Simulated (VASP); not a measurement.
# Al16HNO23 (a cell with a defect) in VASP: a series of runs, part 3 of 3

VASP 6.6.1.

## Step 6: Single point, PBE, collinear spin

INCAR reads:

```
SYSTEM = Al16HNO23
ALGO     = Normal         ! electronic algorithm
EDIFF    = 1E-6           ! SCF threshold, eV
ENCUT    = 520            ! plane-wave cutoff, eV
GGA      = PE             ! functional
ISIF     = 2              ! what is computed and relaxed
ISMEAR   = 0              ! smearing method
ISPIN    = 2              ! spin polarisation
LASPH    = .TRUE.         ! aspherical terms in the spheres
LCHARG   = .FALSE.        ! write CHGCAR
LORBIT   = 11             ! projections on sites
LREAL    = Auto         
LWAVE    = .FALSE.        ! write WAVECAR
MAGMOM   = 0 0 0 0 0 0 0 0 0 0 0 0 0 0 0 0 0.01 0.01 0 0 0.05 0 0 0.04 0.02 0.09 0 0.01 0 0 0.01 0.04 0 0.02 0.09 0 0.01 0.01 0.02 0.15 0 ! initial moments
NBANDS   = 126            ! bands
NELECT   = 191.0        
NELM     = 150            ! most SCF steps
NUPDOWN  = 1.0            ! fixed moment
PREC     = Accurate       ! precision mode
SIGMA    = 0.01           ! smearing width, eV
```

KPOINTS reads:

```
Automatic mesh
0
Gamma
  1 1 1
  0.25 0.25 0.25
```

POSCAR reads:

```
Al16HNO23
1.0
    2.4039417600      1.3879164200      4.3742070900
   -4.8078835200      2.7758328500      8.7484141900
    0.0000000000     -5.5516656900      8.7484141900
Al O N H
16 23 1 1
Direct
    0.6440188837      0.3290611751      0.3224995626
    0.8625910325      0.4323439506      0.4128420168
    0.1519895980      0.0766490793      0.0753691958
    0.3497255394      0.1791481782      0.1795605085
    0.6595920262      0.3224530292      0.8388505829
    0.8581210139      0.4305380324      0.9301997229
    0.1445518758      0.0781503905      0.5746988827
    0.3503133644      0.1769218095      0.6760367387
    0.6461420598      0.8277757128      0.3234471920
    0.8490287183      0.9333213627      0.4243464832
    0.1503229461      0.5802428091      0.0715314771
    0.3521873914      0.6822147412      0.1739760244
    0.6466849072      0.8304083538      0.8246463107
    0.8514904214      0.9307429432      0.9271730788
    0.1320097432      0.5863271614      0.5645014536
    0.3439932494      0.6839427445      0.6804297683
    0.4410612125      0.0319770925      0.3769664712
    0.9435135142      0.1292346085      0.2800280639
    0.0564754451      0.3806402330      0.2201439025
    0.7521063068      0.2259540624      0.0324135953
    0.2483905206      0.2815795730      0.4713474902
    0.5555859664      0.4775780643      0.1248112322
    0.4435173718      0.0337168169      0.8748285412
    0.9461720751      0.1285629868      0.7799968384
    0.0638578082      0.3786383216      0.7219956098
    0.7464449479      0.2259094531      0.5282081928
    0.2536812235      0.2815308158      0.9754249788
    0.4407702303      0.5327862353      0.3728234958
    0.9431352145      0.6308332913      0.2757167336
    0.0543957529      0.8790913376      0.2237722858
    0.7521342836      0.7266338501      0.0259613766
    0.2496363717      0.7784901813      0.4737258098
    0.5558945187      0.9761051743      0.1258416554
    0.4513567456      0.5338225195      0.8744628235
    0.9584816163      0.6256704945      0.7748066105
    0.0523139329      0.8810370395      0.7224257856
    0.7391254187      0.7256962858      0.5284398390
    0.2526210255      0.7828531716      0.9704601783
    0.5569424986      0.9745116963      0.6253681304
    0.5697541279      0.4543661164      0.6331264238
    0.4458729711      0.3744554578      0.6879812827
```

Potentials or basis: VASP PAW PBE potentials, release 64 (Al, O, N, H).

On the command line:

```bash
$ cat potpaw_PBE.64/Al/POTCAR potpaw_PBE.64/O/POTCAR potpaw_PBE.64/N/POTCAR potpaw_PBE.64/H/POTCAR > POTCAR
$ mpirun -np 1 vasp_std > vasp.out
```

OUTCAR:

```text
SYSTEM = Al16HNO23
   EDIFF = 1E-6
   ENCUT = 520
   GGA = PE
   ISIF = 2
   ISMEAR = 0
   ISPIN = 2
   LASPH = .TRUE.
   LORBIT = 11
   LREAL = Auto
   NELECT = 191.0
   NELM = 150
   NUPDOWN = 1.0
   PREC = Accurate

 ion  position               nearest neighbor table
   1  0.644  0.329  0.322-  22 1.86  18 1.87  21 1.87  28 1.98  26 2.00  19 2.01   2 2.65   4 2.82
                            12 2.83   8 2.83   6 3.19   2 3.21  10 3.23
   2  0.863  0.432  0.413-  29 1.84  21 1.88  19 1.90  40 1.95  28 2.00  26 2.03   1 2.65  11 2.74
                             7 2.84  15 2.92   1 3.21   9 3.25
   3  0.152  0.077  0.075-  20 1.87  23 1.87  30 1.88  33 1.97  18 2.00  27 2.00   4 2.67  10 2.80
                            14 2.80   6 2.83  12 3.23   8 3.28   4 3.28
   4  0.350  0.179  0.180-  17 1.86  19 1.87  20 1.90  27 1.97  18 1.98  33 1.99   3 2.67   5 2.75
                             9 2.81   1 2.82   7 3.23  11 3.27   3 3.28
   5  0.660  0.322  0.839-  20 1.88  27 1.88  24 1.89  40 1.93  34 1.97  25 1.97  41 2.07   6 2.61
                             4 2.75   8 2.79  16 2.91  14 3.24   6 3.29
   6  0.858  0.431  0.930-  22 1.85  27 1.86  35 1.87  20 2.01  34 2.01  25 2.03   5 2.61  11 2.83
                             3 2.83  15 2.92   1 3.19  13 3.26   5 3.29
   7  0.145  0.078  0.575-  36 1.86  17 1.87  26 1.88  21 1.99  39 2.00  24 2.00   8 2.65  10 2.82
                            14 2.82   2 2.84  16 3.22   4 3.23   8 3.25
   8  0.350  0.177  0.676-  23 1.87  26 1.88  25 1.90  24 1.95  39 1.97  21 1.99   7 2.65  13 2.78
                             5 2.79   1 2.83   7 3.25   3 3.28  15 3.32
   9  0.646  0.828  0.323-  33 1.86  29 1.87  32 1.88  37 1.97  30 2.00  17 2.00  10 2.69   4 2.81
                            12 2.82  16 2.85  14 3.23   2 3.25  10 3.25
  10  0.849  0.933  0.424-  18 1.85  39 1.87  32 1.90  30 1.97  17 1.98  37 2.04   9 2.69  15 2.77
                             3 2.80   7 2.82   1 3.23   9 3.25  13 3.27
  11  0.150  0.580  0.072-  34 1.86  31 1.87  19 1.88  38 1.98  29 1.98  22 1.99  12 2.67   2 2.74
                            14 2.81   6 2.83  16 3.20  12 3.26   4 3.27
  12  0.352  0.682  0.174-  28 1.87  30 1.88  31 1.88  38 1.98  22 1.98  29 2.00  11 2.67  13 2.80
                             9 2.82   1 2.83  15 3.18   3 3.23  11 3.26
  13  0.647  0.830  0.825-  38 1.87  39 1.87  35 1.94  31 1.97  36 1.98  23 1.98  14 2.67   8 2.78
[... 517 lines left out ...]
    106      15.5807      0.00000
    107      15.6817      0.00000
 [bands above 107 left out]

------------------------ aborting loop because EDIFF is reached ----------------------------------------

  FORCE on cell =-STRESS in cart. coord.  units (eV):
  Direction    XX          YY          ZZ          XY          YZ          ZX
  --------------------------------------------------------------------------------------
  -------------------------------------------------------------------------------------
  Total       -7.7620158     -5.2762409     -3.6715606     -0.9537314     -2.5836527      1.6855202
  in kB      -35.5048159    -24.1344476    -16.7943596     -4.3625339    -11.8180787      7.7098638
  external PRESSURE =     -25.4778744 kB  Pullay stress =       0.0000000 kB

 VOLUME and BASIS-vectors are now :
 -----------------------------------------------------------------------------
  energy-cutoff  :      520.00
  volume of cell :      350.27
      direct lattice vectors                 reciprocal lattice vectors
     2.403941760  1.387916420  4.374207090     0.207991728  0.120084080  0.076204287
    -4.807883520  2.775832850  8.748414190    -0.103995864  0.060042040  0.038102144
     0.000000000 -5.551665690  8.748414190    -0.000000000 -0.120084080  0.038102144

 POSITION                                       TOTAL-FORCE (eV/Angst)
 -----------------------------------------------------------------------------------
     -0.03390      0.01685      8.51720         0.015842     -0.000604     -0.007355
     -0.00504      0.10536     11.16719        -0.003119     -0.019162      0.021076
     -0.00315      0.00529      1.99475         0.007172     -0.001905     -0.003291
     -0.02060     -0.01418      4.66790        -0.001245     -0.016565      0.005276
      0.03530     -2.84648     13.04476        -0.012261      0.020354     -0.014041
     -0.00710     -2.77806     15.65790        -0.026017      0.001606      0.005540
[... 33 lines left out ...]
     -0.81488     -1.46289     12.00606        -0.008787      0.032926      0.011997
     -0.72849     -2.16118     11.24498         0.012762     -0.040553     -0.014015
 -----------------------------------------------------------------------------------
    total drift:                               -0.006511      0.002206      0.009170

  FREE ENERGIE OF THE ION-ELECTRON SYSTEM (eV)
  ---------------------------------------------------
  free  energy   TOTEN  =      -308.3401443596 eV

  energy  without entropy=     -308.3401443596  energy(sigma->0) =     -308.34014436

 total charge

# of ion       s       p       d       tot
------------------------------------------
    1        0.305   0.385   0.000   0.690
    2        0.314   0.397   0.000   0.711
    3        0.303   0.383   0.000   0.687
    4        0.304   0.385   0.000   0.689
    5        0.314   0.408   0.000   0.722
    6        0.306   0.385   0.000   0.691
[... 33 lines left out ...]
   40        1.260   2.583   0.000   3.843
   41        0.619   0.101   0.000   0.720
--------------------------------------------------
tot         42.352  92.101   0.000 134.452

 magnetization (x)

# of ion       s       p       d       tot
------------------------------------------
    1       -0.000  -0.000   0.000  -0.000
    2       -0.001   0.003   0.000   0.002
    3       -0.000   0.000   0.000   0.000
    4        0.000  -0.000   0.000  -0.000
    5       -0.001  -0.001   0.000  -0.002
    6       -0.000  -0.001   0.000  -0.001
[... 33 lines left out ...]
   40        0.010   0.355   0.000   0.365
   41       -0.006   0.004   0.000  -0.002
--------------------------------------------------
tot          0.005   0.773   0.000   0.777
```

OSZICAR:

```text
N       E                     dE             d eps       ncg     rms          rms(c)
DAV:   1     0.976761592618E+03    0.97676E+03   -0.10090E+05   504   0.144E+03
DAV:   2    -0.272771494703E+03   -0.12495E+04   -0.12210E+04   620   0.313E+02
DAV:   3    -0.337688771009E+03   -0.64917E+02   -0.64554E+02   608   0.751E+01
DAV:   4    -0.338387003313E+03   -0.69823E+00   -0.69684E+00   600   0.857E+00
DAV:   5    -0.338397755732E+03   -0.10752E-01   -0.10747E-01   592   0.103E+00    0.344E+01
DAV:   6    -0.308134728919E+03    0.30263E+02   -0.12559E+02   592   0.308E+01    0.120E+01
DAV:   7    -0.308255339740E+03   -0.12061E+00   -0.33296E+00   592   0.541E+00    0.673E+00
DAV:   8    -0.308316123753E+03   -0.60784E-01   -0.60850E-01   592   0.286E+00    0.238E+00
DAV:   9    -0.308321937693E+03   -0.58139E-02   -0.15762E-01   608   0.157E+00    0.965E-01
DAV:  10    -0.308341343724E+03   -0.19406E-01   -0.70916E-02   616   0.791E-01    0.604E-01
DAV:  11    -0.308338563977E+03    0.27797E-02   -0.11172E-02   648   0.421E-01    0.347E-01
DAV:  12    -0.308339836338E+03   -0.12724E-02   -0.49614E-03   608   0.208E-01    0.151E-01
DAV:  13    -0.308340097936E+03   -0.26160E-03   -0.43208E-04   568   0.748E-02    0.474E-02
DAV:  14    -0.308340136752E+03   -0.38816E-04   -0.73195E-05   592   0.312E-02    0.137E-02
DAV:  15    -0.308340141748E+03   -0.49954E-05   -0.11062E-05   600   0.125E-02    0.745E-03
DAV:  16    -0.308340144051E+03   -0.23038E-05   -0.38750E-06   528   0.713E-03    0.474E-03
DAV:  17    -0.308340144360E+03   -0.30824E-06   -0.89990E-07   408   0.352E-03
   1 F= -.30834014E+03 E0= -.30834014E+03  d E =-.521905E-18  mag=     1.0001
```

Wall time 5.6 min (1 thread of Intel Xeon Platinum 8488C (Sapphire Rapids), shared host); peak memory 0.78 GiB.

Results:

```
Free energy                                           : -308.3401 eV
Largest force                                         : 0.045 eV/Å
Net moment                                            : 1.00 μB per cell
Site moments                                          : Al -0.00, +0.00 (each value once); O +0.01, +0.00, +0.05, +0.04, +0.02, +0.08 (each value once); N +0.36; H -0.00 μB
Valence electrons inside the program's atomic spheres : Al 0.69, 0.71, 0.72, 0.68, 0.70 (each value once); O 5.17, 5.18, 5.15, 5.16, 5.14 (each value once); N 3.84; H 0.72
```

Forces in eV/Å, atoms in the order of the input:
```
Al   0.016 -0.001 -0.007
Al  -0.003 -0.019  0.021
Al   0.007 -0.002 -0.003
Al  -0.001 -0.017  0.005
Al  -0.012  0.020 -0.014
Al  -0.026  0.002  0.006
Al   0.011 -0.002 -0.015
Al   0.010  0.007  0.002
Al  -0.004 -0.004 -0.010
Al  -0.008 -0.001  0.014
Al  -0.001  0.013 -0.010
Al  -0.011  0.025  0.002
Al   0.004  0.008 -0.006
Al   0.017 -0.001 -0.003
Al  -0.018  0.001  0.003
Al   0.002  0.001  0.000
O   -0.003  0.006 -0.003
O   -0.007 -0.005 -0.005
O    0.006  0.006  0.001
O    0.009  0.000  0.002
O   -0.006  0.001 -0.003
O    0.001 -0.006  0.001
O   -0.013 -0.005  0.005
O   -0.006 -0.008  0.011
O    0.003  0.002 -0.004
O   -0.001  0.000 -0.004
O    0.006  0.006 -0.003
O    0.004 -0.016  0.008
O   -0.001 -0.008  0.004
O    0.006  0.010 -0.001
O   -0.004 -0.011  0.002
O    0.006  0.007  0.005
O    0.008 -0.003  0.000
O    0.010 -0.007  0.004
O    0.006 -0.007 -0.009
O   -0.005  0.004  0.008
O    0.000  0.011 -0.006
O    0.000 -0.002  0.005
O   -0.007  0.002  0.001
N   -0.009  0.033  0.012
H    0.013 -0.041 -0.014
```

Caveat: the k points lie up to 1.22 Å⁻¹ apart; the cell carries a net charge on a neutralising background, which shifts energy and pressure; the cell is charged against a uniform background, so pressure and absolute levels hang on convention; the total moment is fixed, so each spin has its own Fermi level.
